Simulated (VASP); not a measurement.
**From VASP inputs to the unnamed code: FeP2 (database structure)**

INCAR

```
ENCUT = 520
EDIFF = 1E-7
GGA = PE
LWAVE = .FALSE.
SIGMA = 0.02
PREC = Accurate
IBRION = -1
ISMEAR = -1
NSW = 0
NELM = 120
ISIF = 2
LASPH = .TRUE.
LREAL = .FALSE.
LCHARG = .FALSE.
NBANDS = 27
```

KPOINTS

```
KPOINTS created by Atomic Simulation Environment
0
Gamma
6 4 10
0 0 0
```

KPOINTS_OPT

```
special points
11
Reciprocal
0.0000000000 0.0000000000 0.0000000000 1
0.5000000000 0.0000000000 0.0000000000 1
0.5000000000 0.5000000000 0.0000000000 1
0.0000000000 0.5000000000 0.0000000000 1
0.0000000000 0.0000000000 0.5000000000 1
0.5000000000 0.0000000000 0.5000000000 1
0.5000000000 0.5000000000 0.5000000000 1
0.0000000000 0.5000000000 0.5000000000 1
0.0000000000 0.2500000000 0.3000000000 1
0.0000000000 0.4635420000 0.1979170000 1
0.0000000000 0.0000000000 0.2734380000 1
```

POSCAR

```
Fe P
 1.0000000000000000
     4.9285365089170901    0.0000000000000000    0.0000000000000000
     0.0000000000000000    5.6334167620259095    0.0000000000000000
     0.0000000000000000    0.0000000000000000    2.7171125814087840
 Fe  P
   2   4
Cartesian
  2.4642682544585450  2.8167083810129543  1.3585562907043918
 -0.0000000000000000  0.0000000000000000  0.0000000000000000
  1.6198876594427856  4.8966990279933915  1.3585562907043918
  3.3086488494743040  0.7367177340325173  1.3585562907043918
  0.8443805950157593  2.0799906469804377  0.0000000000000000
  4.0841559139013306  3.5534261150454718  0.0000000000000000
```

VASP ran with the recommended PBE PAW datasets (36 valence electrons in the cell).

Task: Translate these files to an unnamed-code input.

Result: 

```yaml
crystal:
  lattice:
    - [4.9285365089, 0.0, 0.0]
    - [0.0, 5.633416762, 0.0]
    - [0.0, 0.0, 2.7171125814]
  atoms:
    - { symbol: Fe, position: [0.5, 0.5, 0.5] }
    - { symbol: Fe, position: [0.0, 0.0, 0.0] }
    - { symbol: P, position: [0.3286751871, 0.8692236408, 0.5] }
    - { symbol: P, position: [0.6713248129, 0.1307763592, 0.5] }
    - { symbol: P, position: [0.1713248129, 0.3692236408, 0.0] }
    - { symbol: P, position: [0.8286751871, 0.6307763592, 0.0] }
kpoints:
  mp_grid: { grid: [6, 4, 10] }
  band_path:
    path:
      - [0.0, 0.0, 0.0]
      - [0.5, 0.0, 0.0]
      - [0.5, 0.5, 0.0]
      - [0.0, 0.5, 0.0]
      - [0.0, 0.0, 0.5]
      - [0.5, 0.0, 0.5]
      - [0.5, 0.5, 0.5]
      - [0.0, 0.5, 0.5]
      - [0.0, 0.25, 0.3]
      - [0.0, 0.463542, 0.197917]
      - [0.0, 0.0, 0.273438]
    npoints: 1
hamiltonian:
  xc: pbe
scf:
  occupations: { method: fermi_dirac, width: 0.02 }
  n_extra_bands: 5
output:
  forces: true
  stress: true
  eigenvalues: true
  write_density: true
  write_potential: true
  elf: true
  volumetric_format: npy
```

Other inputs would serve too.

|  | VASP | unnamed code |
| --- | --- | --- |
| gap between bands v and c | 0.39 eV | 0.41 eV |
| least direct gap | 0.66 eV | 0.68 eV |
| pressure | 2.1 GPa | 2.2 GPa |
| largest force | 0.20 eV/Å | 0.20 eV/Å |

Each program uses its own PAW datasets. VASP's cell holds 36 valence electrons and the unnamed code's 52. The unnamed code's stress includes a Pulay correction; VASP's doesn't.

Cost: the PBE single point behind this (6 atoms in its input) took 2 min of wall time on one MPI rank of Intel Xeon Platinum 8488C. Launch command: `mpirun -np 1 vasp_std`. The host was shared with other jobs.
